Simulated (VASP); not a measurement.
This VASP 6.6.1 run on CoIr needs a look.

Contents of INCAR:

```
SYSTEM = CoIr
ALGO = Fast ; EDIFF = 1E-6
ENCUT = 520 ; GGA = PE
ISIF = 2 ; ISMEAR = -1
ISPIN = 2 ; LASPH = .True.
LCHARG = .True. ; LELF = .True.
LMAXMIX = 4 ; LORBIT = 11
LREAL = .False. ; LVHAR = .True.
LWAVE = .False. ; MAGMOM = 0.6 2
NELECT = 21.0 ; NELM = 57
PREC = Accurate ; SIGMA = 0.05
```

The input KPOINTS:

```
k-points
0
Gamma
  9 9 9
  0 0 0
```

The input POSCAR:

```
CoIr
1.0
    1.3089212706      0.7380498885      4.1647751762
   -1.3395026358      0.7910183667      4.1647751762
    0.0305813651     -1.5290682553      4.1647751762
Ir Co
1 1
Direct
    0.5000000000      0.5000000000      0.5000000000
    0.0000000000      0.0000000000      0.0000000000
```

Potentials or basis: VASP PAW PBE potentials, release 64 (Ir, Co).

Launch:

```sh
$ cat potpaw_PBE.64/Ir/POTCAR potpaw_PBE.64/Co/POTCAR > POTCAR
$ mpirun -np 1 vasp_std > vasp.out
```

OUTCAR:

```text
SYSTEM = CoIr
   EDIFF = 1E-6
   ENCUT = 520
   GGA = PE
   ISIF = 2
   ISMEAR = -1
   ISPIN = 2
   LASPH = .True.
   LORBIT = 11
   LREAL = .False.
   NELECT = 21.0
   NELM = 57
   PREC = Accurate

 ion  position               nearest neighbor table
   1  0.500  0.500  0.500-   2 2.57   2 2.57   2 2.58   2 2.58   2 2.60   2 2.60
   2  0.000  0.000  0.000-   1 2.57   1 2.57   1 2.58   1 2.58   1 2.60   1 2.60

  LATTYP: Found a triclinic cell.
 ALAT       =     2.6489535382
 B/A-ratio  =     1.0171662427
 C/A-ratio  =     1.6714398349
 COS(alpha) =     0.0067891124
[... 211 lines left out ...]
  energy-cutoff  :      520.00
  volume of cell :       25.29
      direct lattice vectors                 reciprocal lattice vectors
     1.308921271  0.738049888  4.164775176     0.382095851  0.225639598  0.080036333
    -1.339502636  0.791018367  4.164775176    -0.373372454  0.210530232  0.080036333
     0.030581365 -1.529068255  4.164775176    -0.008723397 -0.436169829  0.080036333

 POSITION                                       TOTAL-FORCE (eV/Angst)
 -----------------------------------------------------------------------------------
     -0.00000     -0.00000      6.24716        -0.000000     -0.000000      0.000000
      0.00000      0.00000      0.00000         0.000000      0.000000     -0.000000
 -----------------------------------------------------------------------------------
    total drift:                                0.000000      0.000000      0.000000

  FREE ENERGIE OF THE ION-ELECTRON SYSTEM (eV)
  ---------------------------------------------------
  free  energy   TOTEN  =        18.4021322075 eV

  energy  without entropy=       18.4223181460  energy(sigma->0) =       18.41222518

 total charge

# of ion       s       p       d       tot
------------------------------------------
    1        0.800   1.009   8.333  10.142
    2        0.517   0.699   8.233   9.449
--------------------------------------------------
tot          1.317   1.707  16.567  19.591

 magnetization (x)

# of ion       s       p       d       tot
------------------------------------------
    1       -0.000  -0.001   0.006   0.005
    2       -0.000  -0.000   0.028   0.028
--------------------------------------------------
tot         -0.000  -0.001   0.034   0.033
```

On the terminal:

```text
POSCAR found type information on POSCAR IrCo
[... 30 lines left out ...]

 soft stop encountered!  aborting job ...
 deleting file STOPCAR
```

Question: Diagnose the run.

Answer: The run was cut off at its time limit. The input holds a flaw that was put in on purpose: wrong number of electrons (NELECT = 21).

Time and hardware: the PBE single point behind this (2 atoms in its input) was stopped at its time limit after 5.5 min of wall time on one MPI rank of Intel Xeon 6975P-C (Granite Rapids). The host was shared with other jobs.
